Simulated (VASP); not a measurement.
# LuSe (R-3m) in VASP: notebook

LuSe is run at these levels: PBEsol; tasks: electric field gradients.

Everything below comes from runs of VASP 6.6.1. Logs are shortened: lines on timing, memory, paths and dates and some standing lists are left out, and cuts for length are marked.

## 1. The cell of the first run

Symmetry: R-3m, No. 166, trigonal system. The conventional cell has a = 3.963 Å, b = 3.963 Å, c = 9.561 Å, α = 90.00°, β = 90.00°, γ = 120.00°. Within 3.7 Å of Lu (site symmetry -3m) lie 6 Se at 2.79 Å. Se (site symmetry -3m) has 6 Lu at 2.79 Å within 3.7 Å.

## 2. Electric field gradients, PBEsol (equal xy, yz and zx shear strains of -1 %)

Input file INCAR:

```
SYSTEM = LuSe
PREC = Accurate
ENCUT = 520
EDIFF = 1E-8
ISMEAR = -1
SIGMA = 0.02
LREAL = .FALSE.
LASPH = .TRUE.
NELM = 60
ALGO = Normal
ISIF = 2
LWAVE = .FALSE.
LCHARG = .FALSE.
GGA = PS
LEFG = .TRUE.
NBANDS = 22
```

Input file KPOINTS:

```
regular mesh
0
G
  9 9 9
  0 0 0
```

Input file POSCAR:

```
LuSe
1.0
   -0.0278800000      2.7740600000      2.7740600000
    2.7740600000     -0.0278800000      2.7740600000
    2.7740600000      2.7740600000     -0.0278800000
Lu Se
1 1
Direct
    0.0000000000      0.0000000000      0.0000000000
    0.5000000000      0.5000000000      0.5000000000
```

Potentials or basis: VASP PAW PBE potentials, release 64 (Lu, Se).

Command:

```
$ cat potpaw_PBE.64/Lu/POTCAR potpaw_PBE.64/Se/POTCAR > POTCAR
$ mpirun -np 1 vasp_std > vasp.out
```

OUTCAR:

```text
SYSTEM = LuSe
   PREC = Accurate
   ENCUT = 520
   EDIFF = 1E-8
   ISMEAR = -1
   LREAL = .FALSE.
   LASPH = .TRUE.
   NELM = 60
   ISIF = 2
   GGA = PS

 ion  position               nearest neighbor table
   1  0.000  0.000  0.000-   2 2.79   2 2.79   2 2.79   2 2.79   2 2.79   2 2.79
   2  0.500  0.500  0.500-   1 2.79   1 2.79   1 2.79   1 2.79   1 2.79   1 2.79

  LATTYP: Found a trigonal (rhomboedric) cell.
 ALAT       =     3.9232123396
 COS(alpha) =     0.4899250057

  Lattice vectors:

 A1 = (  -0.0278800000,   2.7740600000,   2.7740600000)
 A2 = (   2.7740600000,  -0.0278800000,   2.7740600000)
 A3 = (   2.7740600000,   2.7740600000,  -0.0278800000)

Analysis of symmetry for initial positions (statically):
=====================================================================
 Subroutine PRICEL returns:
 Original cell was already a primitive cell.

 Routine SETGRP: Setting up the symmetry group for a
 trigonal (rhombohedral) supercell.

 Subroutine GETGRP returns: Found 12 space group operations
 (whereof 12 operations were pure point group operations)
 out of a pool of 12 trial point group operations.

The static configuration has the point symmetry D_3d.

Analysis of symmetry for dynamics (positions and initial velocities):
=====================================================================
 Subroutine PRICEL returns:
 Original cell was already a primitive cell.

 Routine SETGRP: Setting up the symmetry group for a
 trigonal (rhombohedral) supercell.

 Subroutine GETGRP returns: Found 12 space group operations
 (whereof 12 operations were pure point group operations)
 out of a pool of 12 trial point group operations.

The dynamic configuration has the point symmetry D_3d.

 Subroutine INISYM returns: Found 12 space group operations
 (whereof 12 operations are pure point group operations),
 and found     1 'primitive' translations

----------------------------------------------------------------------------------------

                                     Primitive cell

  volume of cell :      43.3387

  direct lattice vectors                    reciprocal lattice vectors
    -0.027880000  2.774060000  2.774060000    -0.177546538  0.179349041  0.179349041
     2.774060000 -0.027880000  2.774060000     0.179349041 -0.177546538  0.179349041
     2.774060000  2.774060000 -0.027880000     0.179349041  0.179349041 -0.177546538

  length of vectors
     3.923212340  3.923212340  3.923212340     0.309604474  0.309604474  0.309604474

  position of ions in fractional coordinates (direct lattice)
     0.000000000  0.000000000  0.000000000
     0.500000000  0.500000000  0.500000000

  ion indices of the primitive-cell ions
   primitive index   ion index
                 1           1
                 2           2

----------------------------------------------------------------------------------------

 KPOINTS: regular mesh

Automatic generation of k-mesh.
 Grid dimensions read from file:
 generate k-points for:    9    9    9

 Generating k-lattice:

  Cartesian coordinates                     Fractional coordinates (reciprocal lattice)
    -0.019727393  0.019927671  0.019927671     0.111111111  0.000000000  0.000000000
     0.019927671 -0.019727393  0.019927671     0.000000000  0.111111111  0.000000000
     0.019927671  0.019927671 -0.019727393     0.000000000  0.000000000  0.111111111

  Length of vectors
     0.034400497  0.034400497  0.034400497

  Shift w.r.t. Gamma in fractional coordinates (k-lattice)
     0.000000000  0.000000000  0.000000000

 Subroutine IBZKPT returns following result:
 ===========================================

 Found     85 irreducible k-points:

 Following reciprocal coordinates:
            Coordinates               Weight
  0.000000  0.000000  0.000000      1.000000
  0.111111  0.000000 -0.000000      6.000000
  0.222222  0.000000  0.000000      6.000000
  0.333333 -0.000000 -0.000000      6.000000
  0.444444  0.000000  0.000000      6.000000
  0.111111  0.111111 -0.000000      6.000000
[... 16 lines left out ...]
 -0.333333  0.333333  0.000000      6.000000
  0.444444  0.444444  0.000000      6.000000
 [... further k-points ...]
   k-points           NKPTS =     85   k-points in BZ     NKDIM =     85   number of bands    NBANDS=     22
   number of dos      NEDOS =    301   number of ions     NIONS =      2
   total plane-waves  NPLWV =  27000
   dimension x,y,z NGX =    30 NGY =   30 NGZ =   30
   dimension x,y,z NGXF=    60 NGYF=   60 NGZF=   60
   ions per type =               1   1
   NGX,Y,Z   is equivalent  to a cutoff of  12.71, 12.71, 12.71 a.u.
   NGXF,Y,Z  is equivalent  to a cutoff of  25.42, 25.42, 25.42 a.u.
 SYSTEM =  LuSe
   PREC   = accura    normal or accurate (medium, high low for compatibility)
   ISTART =      0    job   : 0-new  1-cont  2-samecut
   ICHARG =      2    charge: 1-file 2-atom 10-const
   ISPIN  =      1    spin polarized calculation?
   LNONCOLLINEAR =      F non collinear calculations
   LSORBIT =      F    spin-orbit coupling
   LASPH  =      T    aspherical Exc in radial PAW
   ENCUT  =  520.0 eV  38.22 Ry    6.18 a.u.   7.29  7.29  7.29*2*pi/ulx,y,z
   NELM   =     60;   NELMIN=  2; NELMDL= -5     # of ELM steps
   EDIFF  = 0.1E-07   stopping-criterion for ELM
   LREAL  =      F    real-space projection
   EDIFFG = 0.1E-06   stopping-criterion for IOM
   NSW    =      0    number of steps for IOM
   IBRION =     -1    ionic relax: 0-MD 1-quasi-New 2-CG
   NFREE  =      0    steps in history (QN), initial steepest desc. (CG)
   ISIF   =      2    stress and relaxation
   ISYM   =      2    0-nonsym 1-usesym 2-fastsym
   POTIM  = 0.5000    time-step for ionic-motion
   TEBEG  =    0.0;   TEEND  =   0.0 temperature during run
   PSTRESS=    0.0 pullay stress
   NELECT =      31.0000    total number of electrons
   NUPDOWN=      -1.0000    fix difference up-down
   EMIN   =  10.00;   EMAX   =-10.00  energy-range for DOS
   EFERMI =   0.00;   METHOD = LEGACY
   ISMEAR =    -1;   SIGMA  =   0.02  broadening in eV -4-tet -1-fermi 0-gaus
   EFERMI_NEDOS =   21; number of points for ismear=-14 and -15
   IALGO  =     38    algorithm
   IMIX   =      4    mixing-type and parameters
     AMIX     =   0.40;   BMIX     =  1.00
     AMIX_MAG =   1.60;   BMIX_MAG =  1.00
  volume/ion in A,a.u.               =      21.67       146.23
  Fermi-wavevector in a.u.,A,eV,Ry     =   1.464098  2.766744 29.165222  2.143583
  Thomas-Fermi vector in A             =   2.580115
   LORBIT       =      0    0 simple, 1 ext, 2 COOP (PROOUT), +10 PAW based schemes
   GGA     = PS    functional components
   LHFCALC =     F    Hartree Fock is set to
   AEXX    =    0.0000 exact exchange contribution
   IVDW    =     0    specifies the selected vdW correction
   LEPSILON=     F    determine dielectric tensor
   LRPA    =     F    only Hartree local field effects (RPA)
 non-spin polarized calculation
  energy-cutoff  :      520.00
  volume of cell :       43.34
 maximum number of plane-waves:      1203
 NGX is ok and might be reduce to    30
   NGX = 15   NGY = 15   NGZ = 15

 number of electron      30.9999995 magnetization

 Free energy of the ion-electron system (eV)
  ---------------------------------------------------
  ext. energy  EPLUGINS =         0.00000000
  ---------------------------------------------------
  free energy    TOTEN  =       -12.03775323 eV

  energy without entropy =      -12.03590336  energy(sigma->0) =      -12.03682829

 E-fermi :   5.7563     XC(G=0): -11.2487

 val. band max:        5.7409848630   @ k =   0.2222   0.2222   0.2222
 cond. band min:       5.7580712611   @ k =   0.4444   0.2222   0.1111
 fundamental gap:      0.0170863981
 Fermi energy:         5.7563253886

 k-point     1 :       0.0000    0.0000    0.0000
  band No.  band energies     occupation
      1     -51.5881      2.00000
      2     -22.2580      2.00000
      3     -22.2580      2.00000
      4     -22.2486      2.00000
      5     -10.1203      2.00000
      6      -0.4786      2.00000
[... 14 lines left out ...]
     21       6.4188      0.00000
     22      12.2459      0.00000
[... 552 lines left out ...]
  band No.  band energies     occupation
      1     -51.5815      2.00000
      2     -22.4024      2.00000
      3     -22.3180      2.00000
      4     -22.3099      2.00000
      5      -9.2182      2.00000
      6      -0.4544      2.00000
[... 14 lines left out ...]
     21       9.8952      0.00000
     22      13.9839      0.00000

 [... further k-points ...]

------------------------ aborting loop because EDIFF is reached ----------------------------------------

  FORCE on cell =-STRESS in cart. coord.  units (eV):
  Direction    XX          YY          ZZ          XY          YZ          ZX
  --------------------------------------------------------------------------------------
  -------------------------------------------------------------------------------------
  Total       -0.2105468     -0.2105468     -0.2105468     -0.0144054     -0.0144054     -0.0144054
  in kB       -7.7836569     -7.7836569     -7.7836569     -0.5325512     -0.5325512     -0.5325512
  external PRESSURE =      -7.7836569 kB  Pullay stress =       0.0000000 kB

 VOLUME and BASIS-vectors are now :
 -----------------------------------------------------------------------------
  energy-cutoff  :      520.00
  volume of cell :       43.34
      direct lattice vectors                 reciprocal lattice vectors
    -0.027880000  2.774060000  2.774060000    -0.177546538  0.179349041  0.179349041
     2.774060000 -0.027880000  2.774060000     0.179349041 -0.177546538  0.179349041
     2.774060000  2.774060000 -0.027880000     0.179349041  0.179349041 -0.177546538

 POSITION                                       TOTAL-FORCE (eV/Angst)
 -----------------------------------------------------------------------------------
      0.00000      0.00000      0.00000         0.000000     -0.000000      0.000000
      2.76012      2.76012      2.76012        -0.000000      0.000000     -0.000000
 -----------------------------------------------------------------------------------
    total drift:                               -0.000000      0.000000      0.000000

  FREE ENERGIE OF THE ION-ELECTRON SYSTEM (eV)
  ---------------------------------------------------
  free  energy   TOTEN  =       -12.0377532329 eV

  energy  without entropy=      -12.0359033566  energy(sigma->0) =      -12.03682829

 Electric field gradients (V/A^2)
---------------------------------------------------------------------
 ion       V_xx      V_yy      V_zz      V_xy      V_xz      V_yz
---------------------------------------------------------------------
   1      -0.000     0.000     0.000     1.286     1.286     1.286
   2      -0.000    -0.000     0.000    -2.617    -2.617    -2.617
---------------------------------------------------------------------

 Electric field gradients after diagonalization (V/A^2)
 (convention: |V_zz| > |V_xx| > |V_yy|)
----------------------------------------------------------------------
 ion       V_xx      V_yy      V_zz     asymmetry (V_yy - V_xx)/ V_zz
----------------------------------------------------------------------
   1      -1.286    -1.286     2.572       0.000
   2       2.617     2.617    -5.235       0.000
----------------------------------------------------------------------

           NMR quadrupolar parameters

 Cq : quadrupolar parameter    Cq=e*Q*V_zz/h
 eta: asymmetry parameters     (V_yy - V_xx)/ V_zz
 Q  : nuclear electric quadrupole moment in mb (millibarn)
----------------------------------------------------------------------
 ion       Cq(MHz)       eta       Q (mb)
----------------------------------------------------------------------
   1       0.006       0.000       1.000
   2      -0.013       0.000       1.000
----------------------------------------------------------------------
```

It took 59 s on 1 thread of Intel Xeon 6975P-C (Granite Rapids), shared host; peak memory 0.24 GiB.

Results:

| Property | Result |
| --- | --- |
| Free energy | -12.0378 eV |
| Pressure | -0.8 GPa |
| Band gap on the k mesh | zero (an odd number of electrons rules out a gap without spin polarisation) |
| Largest electric field gradient by atom | Lu +2.6; Se -5.2 V/Å² |

Electric field gradients, principal values (V/Å²):
| atom | least | middle | greatest (by size) |
| --- | --- | --- | --- |
| 1 Lu | -1.286 | -1.286 | 2.572 |
| 2 Se | 2.617 | 2.617 | -5.235 |

Caveat: the cell differs from its parent crystal (equal xy, yz and zx shear strains of -1 %); without QUAD_EFG the Cq values of the log hold for a quadrupole moment of 1 mb, not for the nuclei; the PAW data sets were made with another functional, which shifts forces and pressure a little; spin-orbit coupling is left out, which moves the levels of the heavy elements.

## 3. Electric field gradients, PBEsol (equal xy, yz and zx shear strains of +1 %)

Input file INCAR:

```
SYSTEM = LuSe
PREC = Accurate
ENCUT = 520
EDIFF = 1E-8
ISMEAR = -1
SIGMA = 0.02
LREAL = .False.
LASPH = .True.
NELM = 100
ALGO = Normal
ISIF = 2
LWAVE = .False.
LCHARG = .False.
GGA = PS
LEFG = .True.
NBANDS = 22
```

Input file KPOINTS:

```
Automatic mesh
0
Gamma
  9 9 9
  0 0 0
```

Input file POSCAR:

```
LuSe
1.0
    0.0278800000      2.8019400000      2.8019400000
    2.8019400000      0.0278800000      2.8019400000
    2.8019400000      2.8019400000      0.0278800000
Lu Se
1 1
Direct
    0.0000000000      0.0000000000      0.0000000000
    0.5000000000      0.5000000000      0.5000000000
```

Potentials or basis: VASP PAW PBE potentials, release 64 (Lu, Se).

Command:

```
$ cat potpaw_PBE.64/Lu/POTCAR potpaw_PBE.64/Se/POTCAR > POTCAR
$ mpirun -np 1 vasp_std > vasp.out
```

OUTCAR:

```text
SYSTEM = LuSe
   PREC = Accurate
   ENCUT = 520
   EDIFF = 1E-8
   ISMEAR = -1
   LREAL = .False.
   LASPH = .True.
   NELM = 100
   ISIF = 2
   GGA = PS

 ion  position               nearest neighbor table
   1  0.000  0.000  0.000-   2 2.79   2 2.79   2 2.79   2 2.79   2 2.79   2 2.79
   2  0.500  0.500  0.500-   1 2.79   1 2.79   1 2.79   1 2.79   1 2.79   1 2.79

  LATTYP: Found a trigonal (rhomboedric) cell.
 ALAT       =     3.9626396280
 COS(alpha) =     0.5099250056

  Lattice vectors:

 A1 = (   0.0278800000,   2.8019400000,   2.8019400000)
 A2 = (   2.8019400000,   0.0278800000,   2.8019400000)
 A3 = (   2.8019400000,   2.8019400000,   0.0278800000)

Analysis of symmetry for initial positions (statically):
=====================================================================
 Subroutine PRICEL returns:
 Original cell was already a primitive cell.

 Routine SETGRP: Setting up the symmetry group for a
 trigonal (rhombohedral) supercell.

 Subroutine GETGRP returns: Found 12 space group operations
 (whereof 12 operations were pure point group operations)
 out of a pool of 12 trial point group operations.

The static configuration has the point symmetry D_3d.

Analysis of symmetry for dynamics (positions and initial velocities):
=====================================================================
 Subroutine PRICEL returns:
 Original cell was already a primitive cell.

 Routine SETGRP: Setting up the symmetry group for a
 trigonal (rhombohedral) supercell.

 Subroutine GETGRP returns: Found 12 space group operations
 (whereof 12 operations were pure point group operations)
 out of a pool of 12 trial point group operations.
[... 157 lines left out ...]
  band No.  band energies     occupation
      1     -51.5899      2.00000
      2     -22.2625      2.00000
      3     -22.2536      2.00000
      4     -22.2536      2.00000
      5     -10.1197      2.00000
      6      -0.4817      2.00000
[... 589 lines left out ...]
     21       9.8946      0.00000
     22      13.9835      0.00000

 [... further k-points ...]

------------------------ aborting loop because EDIFF is reached ----------------------------------------

  FORCE on cell =-STRESS in cart. coord.  units (eV):
  Direction    XX          YY          ZZ          XY          YZ          ZX
  --------------------------------------------------------------------------------------
  -------------------------------------------------------------------------------------
  Total       -0.2050758     -0.2050758     -0.2050758      0.0095805      0.0095805      0.0095805
  in kB       -7.5813940     -7.5813940     -7.5813940      0.3541787      0.3541787      0.3541787
  external PRESSURE =      -7.5813940 kB  Pullay stress =       0.0000000 kB

 VOLUME and BASIS-vectors are now :
 -----------------------------------------------------------------------------
  energy-cutoff  :      520.00
  volume of cell :       43.34
      direct lattice vectors                 reciprocal lattice vectors
     0.027880000  2.801940000  2.801940000    -0.181133518  0.179348952  0.179348952
     2.801940000  0.027880000  2.801940000     0.179348952 -0.181133518  0.179348952
     2.801940000  2.801940000  0.027880000     0.179348952  0.179348952 -0.181133518

 POSITION                                       TOTAL-FORCE (eV/Angst)
 -----------------------------------------------------------------------------------
      0.00000      0.00000      0.00000        -0.000000     -0.000000     -0.000000
      2.81588      2.81588      2.81588         0.000000      0.000000      0.000000
 -----------------------------------------------------------------------------------
    total drift:                               -0.000000      0.000000      0.000000

  FREE ENERGIE OF THE ION-ELECTRON SYSTEM (eV)
  ---------------------------------------------------
  free  energy   TOTEN  =       -12.0376098902 eV

  energy  without entropy=      -12.0356071723  energy(sigma->0) =      -12.03660853

 Electric field gradients (V/A^2)
---------------------------------------------------------------------
 ion       V_xx      V_yy      V_zz      V_xy      V_xz      V_yz
---------------------------------------------------------------------
   1      -0.000    -0.000     0.000    -1.322    -1.322    -1.322
   2      -0.000     0.000     0.000     2.593     2.593     2.593
---------------------------------------------------------------------

 Electric field gradients after diagonalization (V/A^2)
 (convention: |V_zz| > |V_xx| > |V_yy|)
----------------------------------------------------------------------
 ion       V_xx      V_yy      V_zz     asymmetry (V_yy - V_xx)/ V_zz
----------------------------------------------------------------------
   1       1.322     1.322    -2.644       0.000
   2      -2.593    -2.593     5.187       0.000
----------------------------------------------------------------------

           NMR quadrupolar parameters

 Cq : quadrupolar parameter    Cq=e*Q*V_zz/h
 eta: asymmetry parameters     (V_yy - V_xx)/ V_zz
 Q  : nuclear electric quadrupole moment in mb (millibarn)
----------------------------------------------------------------------
 ion       Cq(MHz)       eta       Q (mb)
----------------------------------------------------------------------
   1      -0.006       0.000       1.000
   2       0.013       0.000       1.000
----------------------------------------------------------------------
```

Run time: 53 s. Hardware: 1 thread of Intel Xeon 6975P-C (Granite Rapids), shared host; peak memory 0.24 GiB.

Results:

```yaml
Free_energy: -12.0376 eV
Pressure: -0.8 GPa
Band_gap_on_the_k_mesh: zero (an odd number of electrons rules out a gap without spin polarisation)
Largest_electric_field_gradient_by_atom: Lu -2.6; Se +5.2 V/Å²
```

Levels at points of the mesh, in eV from the Fermi level:
| k point | band 13 | band 14 | band 15 | band 16 | band 17 | band 18 |
| --- | --- | --- | --- | --- | --- | --- |
| (0.00, 0.00, 0.00) | -3.00 | -2.91 | -2.91 | -0.38 | -0.21 | -0.21 |

Electric field gradients, principal values (V/Å²):
```tsv
atom	least	middle	greatest (by size)
1 Lu	1.322	1.322	-2.644
2 Se	-2.593	-2.593	5.187
```

Caveat: the cell differs from its parent crystal (equal xy, yz and zx shear strains of +1 %); without QUAD_EFG the Cq values of the log hold for a quadrupole moment of 1 mb, not for the nuclei; the PAW data sets were made with another functional, which shifts forces and pressure a little; spin-orbit coupling is left out, which moves the levels of the heavy elements.

(Continued in part 2 of 2.)
